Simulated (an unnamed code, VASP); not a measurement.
## Sn35GeO72 (amorphous SnO2): VASP beside the unnamed code

Aim: how closely do two programs agree when they are given the same cell, functional and k mesh? Of the first pair: The structure shown is the start of the unnamed-code relaxation below; VASP solves that cell, so the two are compared at the walk's first step.

Calculated with the unnamed code; plane waves, with VASP 6.6.1 beside it; PBE.

### Step 1. Starting point

The cell holds 108 atoms: 35 Sn, 1 Ge and 72 O. Cell: a = 11.343 Å, b = 11.343 Å, c = 11.343 Å, α = 90.0°, β = 90.0°, γ = 90.0°. It derives from SnO2 (amorphous SnO2). As first built, before any earlier steps moved the atoms or strained the cell (in the runner's words): 108 atoms (36 Sn, 72 O) placed at random at 6.03 g/cm^3, melted at 5000 K for 10 ps at fixed volume with the Morse and Coulomb pair potential with partial charges (Pedone, Malavasi, Menziani, Cormack and Segre, J. Phys. Chem. B 110, 11780 (2006)). Quenched from 5000 K to 300 K at 50 K/ps and fixed volume, held 10 ps at zero pressure, then minimised at fixed cell. Nearest the centre at fractional (0.540, 0.104, 0.213): Ge36 at 0.00 Å, O67 at 1.99 Å, O98 at 1.99 Å, O103 at 2.00 Å, O79 at 2.13 Å, O37 at 2.15 Å, O85 at 2.32 Å, Sn17 at 3.23 Å.

### Step 2. The unnamed code: relaxation, PBE

The unnamed code runs on its PAW soft_1 files.

The two programs are compared at the cell with which this relaxation starts, whose forces are those of its first step.

File input.yaml:

```yaml
crystal:
  lattice:
    - [11.3429, 0.0, 0.0]
    - [0.0, 11.3429, 0.0]
    - [0.0, 0.0, 11.3429]
  atoms:
    - { symbol: Sn, position: [0.84431, 0.47934, 0.22901] }
    - { symbol: Sn, position: [0.9668, 0.16699, 0.51885] }
[... 3 atom lines left out ...]
    - { symbol: Sn, position: [0.64038, 0.78631, 0.24259] }
[... 6 atom lines left out ...]
    - { symbol: Sn, position: [0.92262, 0.8852, 0.13594] }
[... 2 atom lines left out ...]
    - { symbol: Sn, position: [0.33661, 0.39016, 0.19316] }
    - { symbol: Sn, position: [0.38469, 0.92177, 0.05809] }
    - { symbol: Sn, position: [0.79868, 0.11425, 0.98291] }
    - { symbol: Sn, position: [0.13874, 0.08427, 0.25979] }
    - { symbol: Sn, position: [0.38351, 0.1943, 0.94135] }
[... 1 atom line left out ...]
    - { symbol: Sn, position: [0.6845, 0.61213, 0.46575] }
[... 5 atom lines left out ...]
    - { symbol: Sn, position: [0.87983, 0.87772, 0.5535] }
[... 1 atom line left out ...]
    - { symbol: Sn, position: [0.4255, 0.73494, 0.48955] }
[... 1 atom line left out ...]
    - { symbol: Sn, position: [0.56445, 0.72564, 0.77141] }
    - { symbol: Sn, position: [0.63934, 0.11472, 0.48312] }
[... 1 atom line left out ...]
    - { symbol: Sn, position: [0.1639, 0.89566, 0.6285] }
    - { symbol: Sn, position: [0.60618, 0.367, 0.10054] }
    - { symbol: O, position: [0.48364, 0.28414, 0.20219], spin: 0.6 }
[... 1 atom line left out ...]
    - { symbol: O, position: [0.45069, 0.50656, 0.11998] }
[... 1 atom line left out ...]
    - { symbol: O, position: [0.51474, 0.3317, 0.94275] }
[... 1 atom line left out ...]
    - { symbol: O, position: [0.31518, 0.88254, 0.52367] }
[... 4 atom lines left out ...]
    - { symbol: O, position: [0.2769, 0.03438, 0.94999] }
[... 4 atom lines left out ...]
    - { symbol: O, position: [0.32655, 0.4082, 0.37126] }
[... 5 atom lines left out ...]
    - { symbol: O, position: [0.80586, 0.83507, 0.25398] }
    - { symbol: O, position: [0.30346, 0.76675, 0.11194] }
[... 1 atom line left out ...]
    - { symbol: O, position: [0.44682, 0.80383, 0.9329] }
[... 4 atom lines left out ...]
    - { symbol: O, position: [0.4656, 0.08372, 0.055], spin: 0.6 }
[... 3 atom lines left out ...]
    - { symbol: O, position: [0.1752, 0.264, 0.26192] }
    - { symbol: O, position: [0.27728, 0.2937, 0.05266] }
    - { symbol: O, position: [0.85653, 0.0579, 0.14172] }
    - { symbol: O, position: [0.35408, 0.24738, 0.56113] }
[... 2 atom lines left out ...]
    - { symbol: O, position: [0.7567, 0.97906, 0.49983] }
[... 1 atom line left out ...]
    - { symbol: O, position: [0.53067, 0.91822, 0.18693], spin: 0.6 }
[... 1 atom line left out ...]
    - { symbol: O, position: [0.8089, 0.22639, 0.4557] }
    - { symbol: O, position: [0.51309, 0.02886, 0.57989] }
[... 2 atom lines left out ...]
    - { symbol: O, position: [0.67988, 0.19925, 0.09687], spin: 0.6 }
[... 3 atom lines left out ...]
    - { symbol: O, position: [0.28384, 0.97342, 0.20854] }
[... 1 atom line left out ...]
    - { symbol: O, position: [0.68185, 0.02803, 0.89911] }
    - { symbol: O, position: [0.34074, 0.71825, 0.341] }
[... 2 atom lines left out ...]
    - { symbol: O, position: [0.73773, 0.47371, 0.0577] }
    - { symbol: O, position: [0.59667, 0.29632, 0.47804] }
    - { symbol: O, position: [0.7198, 0.35498, 0.26086] }
    - { symbol: O, position: [0.6865, 0.0907, 0.30903], spin: 0.6 }
    - { symbol: O, position: [0.60332, 0.69725, 0.09398] }
    - { symbol: O, position: [0.19441, 0.05845, 0.4227] }
[... 2 atom lines left out ...]
    - { symbol: O, position: [0.46699, 0.10274, 0.3729], spin: 0.6 }
[... 1 atom line left out ...]
    - { symbol: O, position: [0.5899, 0.77107, 0.41361] }
    - { symbol: O, position: [0.44654, 0.12169, 0.79762] }
[... 1 atom line left out ...]
    - { symbol: O, position: [0.87658, 0.7982, 0.71511] }
magnetization:
  spin_polarized: true
kpoints:
  mp_grid: { grid: [1, 1, 1] }
hamiltonian:
  xc: pbe
  pseudopotentials: { kind: paw, paw: { folder: soft_1 } }
scf:
  occupations: { method: fermi_dirac, width: 0.025 }
  lower_state_search: "off"
output:
  forces: true
  eigenvalues: true
relax:
  f_tol: 0.05
  max_steps: 90
```

Started as:

```console
> dft run input.yaml --threads 4 --pin off --max-ram 15872MiB --backend cpu --events-out ev --progress --plain --runs-dir out
```

Numbers of over 12 decimals in the logs are rounded to 6 here.

Log:

```text
Engine: dft, x86_64-unknown-linux-gnu
Pseudopotentials: kind: paw
Pseudopotential: Sn, paw, valence charge 14, recommended cutoff 420 eV (normal), soft_1/Sn.paw
Pseudopotential: Ge, paw, valence charge 14, recommended cutoff 420 eV (normal), soft_1/Ge.paw
Pseudopotential: O, paw, valence charge 6, recommended cutoff 420 eV (normal), soft_1/O.paw
Functional definition: PBE
  parameter kappa = 0.804
  parameter beta = 0.066725
  exchange = pbe_x(kappa = kappa, mu = beta*pi^2/3)
  correlation = pbe_c(beta = beta)
Crystal: 108 atoms, lattice volume = 1459.393 Å³
Basis set: ecut = 420 eV, 28425 PW (Γ), exchange–correlation on 160×160×160 points (8 copies of the dense FFT grid, shifted against one another)
Bands: 579, of which v1, the nominal top of the filled ones, is band 468 counted from 1 (467 counted from 0)
Symmetry: 1 space group operations
Space group: P1 (ITA 1), of the structure as read, at distance tolerance 1.1e-4 Å
Magnetic group: BNS 1.1 (UNI 1), of the structure as read, at distance tolerance 1.1e-4 Å
k-points: 1
Non-local potential: Sn, projectors of the file, l = 0: 2, l = 1: 2, l = 2: 2, l = 3: 1
Non-local potential: Ge, projectors of the file, l = 0: 2, l = 1: 2, l = 2: 3, l = 3: 1
Non-local potential: O, projectors of the file, l = 0: 2, l = 1: 2, l = 2: 1
PAW form: soft (Blöchl's): semilocal exchange-correlation on the pseudo side does not see the compensation charge
PAW one-centre angular grid: Sn, 590 points (default); XC on 64 Gauss nodes
PAW one-centre angular grid: Ge, 590 points (default); XC on 64 Gauss nodes
PAW one-centre angular grid: O, 110 points (default); XC on 64 Gauss nodes
Initial density: superposition of atomic densities (chi_scale 0.1, normalization cell, long waves kept (reshape's long-wave potential 0.17 eV rms))
Starting moments: Σ|m| = 4.2 μB on 7 of 108 sites
Initial wavefunctions: pseudopotential atomic-orbital guess
Functional: x = pbe(κ = 0.804, μ = 0.219515), c = pbe(β = 0.066725)
SCF iter   1: F=—  HF=-255984.609596 eV  |F-HF|=—  |Δ(HF+E_count)|=         —  Δρ=4.02e-2 (↑3.66e-2 ↓4.02e-2)  dr2=6.49e1  dr2_m=2.08e0  M=0.000 μB ∫|m|=0.970 μB  β_m=0.30  ethr=3.10e-3  ⟨swp⟩=5.0  Hψ=4616  notcnv=0  defer=127
preconditioner: auto → Resta (q_TF=auto, 2.534 Å⁻¹)  ε∞=3.4  [insulator: Δε(μ)=0.671 eV  Ē_g=19.179 eV  σ=0.025 eV  W_gap=1.00  n_scr=388 (ndim 8)  ℏωp=29.7 eV  f_vac=0.041  D(μ)=0.00/eV (n_scr^D=0)  ε∞_Penn≈3.4]
spin=Collinear: Resta preconditioning applied to the charge; magnetization (m = ρ↑ − ρ↓) channel mixes plain (no charge-response kernel on spin).
SCF iter   2: F=—  HF=-255974.134386 eV  |F-HF|=—  |Δ(HF+E_count)|=    1.05e1  Δρ=2.57e-2 (↑2.36e-2 ↓2.57e-2)  dr2=2.27e1  dr2_m=1.12e0  M=0.000 μB ∫|m|=0.756 μB  β_m=0.30  ethr=3.10e-3  ⟨swp⟩=3.0  Hψ=1838  notcnv=0  defer=208
SCF iter   3: F=—  HF=-255970.229106 eV  |F-HF|=—  |Δ(HF+E_count)|=    3.91e0  Δρ=1.27e-2 (↑1.27e-2 ↓1.27e-2)  dr2=3.55e0  dr2_m=6.07e-1  M=0.019 μB ∫|m|=0.591 μB  β_m=0.30  ethr=2.43e-3  ⟨swp⟩=2.0  Hψ=1396  notcnv=0  defer=208
SCF iter   4: F=—  HF=-255970.144040 eV  |F-HF|=—  |Δ(HF+E_count)|=   8.51e-2  Δρ=5.82e-3 (↑5.82e-3 ↓5.24e-3)  dr2=2.90e-1  dr2_m=3.31e-1  M=0.001 μB ∫|m|=0.466 μB  β_m=0.30  ethr=3.80e-4  ⟨swp⟩=3.0  Hψ=2282  notcnv=0  defer=208
SCF iter   5: F=—  HF=-255970.246499 eV  |F-HF|=—  |Δ(HF+E_count)|=   1.02e-1  Δρ=4.10e-3 (↑4.10e-3 ↓3.89e-3)  dr2=9.33e-2  dr2_m=1.83e-1  M=0.006 μB ∫|m|=0.369 μB  β_m=0.30  ethr=3.10e-5  ⟨swp⟩=2.0  Hψ=1398  notcnv=0  defer=208
SCF iter   6: F=—  HF=-255970.325885 eV  |F-HF|=—  |Δ(HF+E_count)|=   7.94e-2  Δρ=2.89e-3 (↑2.89e-3 ↓2.89e-3)  dr2=2.84e-2  dr2_m=1.02e-1  M=0.004 μB ∫|m|=0.293 μB  β_m=0.30  ethr=9.97e-6  ⟨swp⟩=2.5  Hψ=1900  notcnv=0  defer=208
SCF iter   7: F=—  HF=-255970.372015 eV  |F-HF|=—  |Δ(HF+E_count)|=   4.61e-2  Δρ=2.11e-3 (↑2.09e-3 ↓2.11e-3)  dr2=4.91e-3  dr2_m=5.75e-2  M=0.002 μB ∫|m|=0.234 μB  β_m=0.30  ethr=3.03e-6  ⟨swp⟩=2.0  Hψ=1941  notcnv=0  defer=208
Mixer restart at iter 7: flushing history
spin-set hold released at iteration 7 (site moments contracting): the magnetisation degrees of freedom join the quasi-Newton model from the next iteration; the mixer history was flushed
SCF iter   8: F=—  HF=-255970.382292 eV  |F-HF|=—  |Δ(HF+E_count)|=   1.03e-2  Δρ=1.59e-3 (↑1.58e-3 ↓1.59e-3)  dr2=2.96e-3  dr2_m=3.28e-2  M=0.002 μB ∫|m|=0.186 μB  β_m=0.65  ethr=5.24e-7  ⟨swp⟩=2.0  Hψ=1690  notcnv=0  defer=208
SCF iter   9: F=—  HF=-255970.398713 eV  |F-HF|=—  |Δ(HF+E_count)|=   1.64e-2  Δρ=1.63e-4 (↑1.63e-4 ↓1.50e-4)  dr2=2.85e-4  dr2_m=2.75e-4  M=-0.000 μB ∫|m|=0.029 μB  β_m=0.77  ethr=3.16e-7  ⟨swp⟩=3.0  Hψ=2036  notcnv=0  defer=208
SCF iter  10: F=—  HF=-255970.399245 eV  |F-HF|=—  |Δ(HF+E_count)|=   5.33e-4  Δρ=9.68e-5 (↑9.35e-5 ↓9.68e-5)  dr2=4.48e-4  dr2_m=1.82e-5  M=-0.000 μB ∫|m|=0.008 μB  β_m=0.69  ethr=3.04e-8  ⟨swp⟩=3.0  Hψ=2100  notcnv=0  defer=208
[...]
- { symbol: Sn, position: [0.969739, 0.169775, 0.509061] }
    - { symbol: Sn, position: [0.591948, 0.042140, 0.742659] }
    - { symbol: Sn, position: [0.752819, 0.653656, 0.026325] }
    - { symbol: Sn, position: [0.967204, 0.822041, 0.870663] }
    - { symbol: Sn, position: [0.637320, 0.794205, 0.251476] }
    - { symbol: Sn, position: [0.171600, 0.565186, 0.661350] }
    - { symbol: Sn, position: [0.398621, 0.643114, 0.019208] }
    - { symbol: Sn, position: [0.840232, 0.613807, 0.719160] }
    - { symbol: Sn, position: [0.00951355, 0.649650, 0.444641] }
    - { symbol: Sn, position: [0.733706, 0.340262, 0.619239] }
    - { symbol: Sn, position: [0.446028, 0.426037, 0.800105] }
    - { symbol: Sn, position: [0.922524, 0.884042, 0.138305] }
    - { symbol: Sn, position: [0.217525, 0.256209, 0.674751] }
    - { symbol: Sn, position: [0.968742, 0.341484, 0.806341] }
    - { symbol: Sn, position: [0.340835, 0.379706, 0.195495] }
    - { symbol: Sn, position: [0.387842, 0.920252, 0.062987] }
    - { symbol: Sn, position: [0.802212, 0.110636, 0.975954] }
    - { symbol: Sn, position: [0.137995, 0.082699, 0.260525] }
    - { symbol: Sn, position: [0.391660, 0.190563, 0.945972] }
    - { symbol: Ge, position: [0.513355, 0.098876, 0.228274] }
    - { symbol: Sn, position: [0.685209, 0.611301, 0.468100] }
    - { symbol: Sn, position: [0.347822, 0.067510, 0.500998] }
    - { symbol: Sn, position: [0.073698, 0.601126, 0.015327] }
    - { symbol: Sn, position: [0.142042, 0.407304, 0.375970] }
    - { symbol: Sn, position: [0.111917, 0.061031, 0.912542] }
    - { symbol: Sn, position: [0.093628, 0.314657, 0.095105] }
    - { symbol: Sn, position: [0.880089, 0.880553, 0.552872] }
    - { symbol: Sn, position: [0.208260, 0.806085, 0.264568] }
    - { symbol: Sn, position: [0.424646, 0.733447, 0.495302] }
    - { symbol: Sn, position: [0.451759, 0.395138, 0.515506] }
    - { symbol: Sn, position: [0.564217, 0.725598, 0.774168] }
    - { symbol: Sn, position: [0.654783, 0.119850, 0.481228] }
    - { symbol: Sn, position: [0.814784, 0.198678, 0.249771] }
    - { symbol: Sn, position: [0.166328, 0.897251, 0.628046] }
    - { symbol: Sn, position: [0.609753, 0.364584, 0.101123] }
    - { symbol: O, position: [0.489312, 0.274145, 0.199088] }
    - { symbol: O, position: [0.975767, 0.136226, 0.330400] }
    - { symbol: O, position: [0.452946, 0.499711, 0.121816] }
    - { symbol: O, position: [0.715300, 0.659887, 0.856666] }
    - { symbol: O, position: [0.519168, 0.327493, 0.941923] }
    - { symbol: O, position: [0.109418, 0.915558, 0.801642] }
    - { symbol: O, position: [0.322918, 0.884901, 0.532709] }
    - { symbol: O, position: [0.784931, 0.477230, 0.524647] }
    - { symbol: O, position: [0.990097, 0.590355, 0.620578] }
    - { symbol: O, position: [0.111244, 0.285033, 0.512825] }
    - { symbol: O, position: [0.079554, 0.689759, 0.284509] }
    - { symbol: O, position: [0.281241, 0.035848, 0.957888] }
    - { symbol: O, position: [0.843995, 0.719025, 0.475383] }
    - { symbol: O, position: [0.915015, 0.604148, 0.113985] }
    - { symbol: O, position: [0.970537, 0.640588, 0.863782] }
    - { symbol: O, position: [0.906498, 0.270247, 0.649103] }
    - { symbol: O, position: [0.329133, 0.409462, 0.371498] }
    - { symbol: O, position: [0.564213, 0.401690, 0.675288] }
    - { symbol: O, position: [0.168283, 0.555139, 0.480517] }
    - { symbol: O, position: [0.118368, 0.408591, 0.726106] }
    - { symbol: O, position: [0.101238, 0.199928, 0.805497] }
    - { symbol: O, position: [0.169358, 0.466167, 0.184923] }
    - { symbol: O, position: [0.804693, 0.833784, 0.255402] }
    - { symbol: O, position: [0.309879, 0.763138, 0.118011] }
[...]
- { symbol: O, position: [0.908153, 0.238715, 0.932809] }
    - { symbol: O, position: [0.487380, 0.580196, 0.873766] }
    - { symbol: O, position: [0.413850, 0.117280, 0.343590] }
    - { symbol: O, position: [0.044179, 0.425413, 0.963869] }
    - { symbol: O, position: [0.589050, 0.770406, 0.421170] }
    - { symbol: O, position: [0.447591, 0.103505, 0.806450] }
    - { symbol: O, position: [0.825534, 0.815537, 1.000218] }
    - { symbol: O, position: [0.875727, 0.803942, 0.717357] }
```

It took 5.9 min on 4 threads of Intel Xeon Platinum 8559C (Emerald Rapids), shared host; peak memory 4.1 GiB.

### Step 3. VASP: single point, PBE, start cell, pair 1

The same cell, functional, mesh and smearing now go to VASP, with its own data sets.

Lines of VASP's logs that name or quote its potential files are left out.

File INCAR:

```
SYSTEM = Sn35GeO72
PREC = Accurate
ENCUT = 520
EDIFF = 1E-06
NELM = 200
ISMEAR = -1
SIGMA = 0.025
LREAL = Auto
ALGO = Normal
GGA = PE
NBANDS = 544
ISPIN = 2
MAGMOM = 0 0 0 0 0 0 0 0 0 0 0 0 -0 0 0 0 0 0 -0 -0 -0 -0 0 -0 -0 -0 0 -0 0 -0 0 -0 0 0 0 -0 -0 -0 0 -0 0 0 -0 -0 -0 -0 -0 -0 -0 -0 0 -0 0 0 0 0 0 0 -0 0 0 -0 -0 0 -0 0 -0 0 0 0 -0 -0 0 0 -0 -0 0 0 -0 -0 -0 -0 0 0 -0 0 0 -0 0 0 0 0 0 -0 0 0 0 0 0 -0 0 0 -0 0 0 -0 0 0
LORBIT = 11
LWAVE = .FALSE.
LCHARG = .FALSE.
ISIF = 2
LASPH = .TRUE.
GGA_COMPAT = .FALSE.
NCORE = 2
```

File POSCAR:

```
Sn35GeO72
1.0
   11.3429000000      0.0000000000      0.0000000000
    0.0000000000     11.3429000000      0.0000000000
    0.0000000000      0.0000000000     11.3429000000
Sn Ge O
35 1 72
Direct
    0.8443078930      0.4793394987      0.2290066914
    0.9667986141      0.1669943313      0.5188532033
[... 3 atom lines left out ...]
    0.6403829708      0.7863068527      0.2425922824
[... 6 atom lines left out ...]
    0.9226211992      0.8851969073      0.1359440707
[... 2 atom lines left out ...]
    0.3366070405      0.3901559566      0.1931604792
    0.3846899823      0.9217660387      0.0580892012
    0.7986758236      0.1142476792      0.9829144222
    0.1387387705      0.0842729813      0.2597924693
    0.3835086265      0.1942977545      0.9413465692
[... 1 atom line left out ...]
    0.3517089986      0.0658297261      0.5055673593
[... 5 atom lines left out ...]
    0.2111364819      0.8088584048      0.2638302374
[... 1 atom line left out ...]
    0.4511368345      0.3957277240      0.5149476765
[... 1 atom line left out ...]
    0.6393426725      0.1147237479      0.4831216003
    0.8237223285      0.1983884192      0.2645178922
[... 1 atom line left out ...]
    0.6061765510      0.3669960945      0.1005386630
    0.5403380088      0.1039769371      0.2126528489
    0.4836417495      0.2841425032      0.2021881529
[... 1 atom line left out ...]
    0.4506872140      0.5065635772      0.1199781361
[... 1 atom line left out ...]
    0.5147360904      0.3316964797      0.9427483271
[... 1 atom line left out ...]
    0.3151839477      0.8825432649      0.5236667872
[... 4 atom lines left out ...]
    0.2768956792      0.0343827416      0.9499863351
[... 4 atom lines left out ...]
    0.3265478846      0.4082024879      0.3712630809
[... 5 atom lines left out ...]
    0.8058609350      0.8350686332      0.2539826676
    0.3034585512      0.7667527705      0.1119378642
[... 1 atom line left out ...]
    0.4468169516      0.8038332349      0.9329007573
[... 4 atom lines left out ...]
    0.4656040342      0.0837175678      0.0550035705
[... 3 atom lines left out ...]
    0.1752021088      0.2639977431      0.2619171464
    0.2772835871      0.2936991422      0.0526584912
    0.8565269905      0.0579040633      0.1417186081
    0.3540805261      0.2473794180      0.5611263434
[... 2 atom lines left out ...]
    0.7567024306      0.9790617920      0.4998280863
[... 1 atom line left out ...]
    0.5306667607      0.9182219715      0.1869275053
[... 1 atom line left out ...]
    0.8089024853      0.2263883134      0.4557035679
    0.5130874820      0.0288638708      0.5798869778
[... 2 atom lines left out ...]
    0.6798790433      0.1992523958      0.0968711705
[... 3 atom lines left out ...]
    0.2838427563      0.9734194959      0.2085357360
[... 1 atom line left out ...]
    0.6818538469      0.0280263425      0.8991086935
    0.3407417856      0.7182466565      0.3409974522
[... 2 atom lines left out ...]
    0.7377302101      0.4737060187      0.0577012933
    0.5966728085      0.2963175202      0.4780435338
    0.7197982879      0.3549797671      0.2608592159
    0.6864999251      0.0906999092      0.3090303185
    0.6033201386      0.6972467358      0.0939794938
    0.1944123637      0.0584506608      0.4226961359
[... 2 atom lines left out ...]
    0.4669881600      0.1027426849      0.3729028732
[... 1 atom line left out ...]
    0.5899020533      0.7710726534      0.4136067496
    0.4465436529      0.1216884571      0.7976178931
[... 1 atom line left out ...]
    0.8765835897      0.7981997549      0.7151081293
```

File KPOINTS:

```
Automatic mesh
0
Gamma
1 1 1
0 0 0
```

PAW data sets: Sn_d, Ge_d and O (PBE family, release 64).

Started as:

```console
> mpirun -np 8 vasp_gam
```

Log:

```text
[banner, memory and clock lines left out]
running    8 mpi-ranks, on    1 nodes
[...]
LDA part: xc-table for (Slater+PW92), standard interpolation
 POSCAR, INCAR and KPOINTS ok, starting setup
[...]
entering main loop
       N       E                     dE             d eps       ncg     rms          rms(c)
DAV:   1     0.272515215973E+05    0.27252E+05   -0.36059E+05  2176   0.312E+03
DAV:   2     0.626976273730E+04   -0.20982E+05   -0.20218E+05  2176   0.966E+02
DAV:   3     0.236396157880E+03   -0.60334E+04   -0.56746E+04  2280   0.385E+02
DAV:   4    -0.705234116618E+03   -0.94163E+03   -0.91452E+03  2512   0.160E+02
[...]
DAV:  17    -0.645160634008E+03   -0.76209E-05   -0.32970E-05  2704   0.188E-02    0.624E-03
DAV:  18    -0.645160634819E+03   -0.81168E-06   -0.17937E-05  2432   0.111E-02    0.426E-03
DAV:  19    -0.645160634275E+03    0.54392E-06   -0.70127E-07  1384   0.613E-03
   1 F= -.64516063E+03 E0= -.64515842E+03  d E =-.443158E-02  mag=    -0.0000
```

Hardware: 8 MPI ranks of Intel Xeon 6975P-C (Granite Rapids), shared host.

OUTCAR, selected parts (step 3):

```text
  Total        3.3504985     14.4412734     19.7310934     16.7262698      2.2224704     -5.1943091
  in kB        3.6783047     15.8541792     21.6615448     18.3627352      2.4399125     -5.7025100
  external PRESSURE =      13.7313429 kB  Pullay stress =       0.0000000 kB

  FREE ENERGIE OF THE ION-ELECTRON SYSTEM (eV)
  ---------------------------------------------------
  free  energy   TOTEN  =      -645.1606342755 eV

  energy  without entropy=     -645.1562026972  energy(sigma->0) =     -645.15841849

 magnetization (x)
# of ion       s       p       d       tot
------------------------------------------
    1       -0.000   0.000   0.000  -0.000
    2        0.000   0.000  -0.000   0.000
    3       -0.000  -0.000   0.000  -0.000
    4        0.000   0.000  -0.000   0.000
    5        0.000  -0.000  -0.000  -0.000
    6        0.000   0.000   0.000   0.000
    7        0.000  -0.000   0.000   0.000
    8        0.000  -0.000  -0.000  -0.000
    9        0.000  -0.000   0.000  -0.000
   10       -0.000   0.000  -0.000  -0.000
   11        0.000   0.000  -0.000   0.000
   12        0.000  -0.000   0.000   0.000
   13       -0.000  -0.000   0.000   0.000
[...]
--------------------------------------------------
tot         -0.000   0.000   0.000   0.000

[... 3 further parts left out ...]
[key lines of the parts left out:]
E-fermi :   5.0472
```

The run ends at a pressure of 1.37 GPa, with forces up to 2.4 eV/Å.

(Part 1 of 2 ends here.)

[Lines on the potential files, build, host, timing and source positions are cut from VASP's logs without a mark.]

[Logs are printed without paths, hosts, clocks, repeated set-up lines and the standing remarks that a program may print on its own settings, such as how far it seeks lower states.]

[Hosts, paths, dates, database ids (printed as entryN), source tags and the programs' standing remarks are cut or masked in the printed files.]

[VASP runs that did not converge can be left out without a line of their own.]
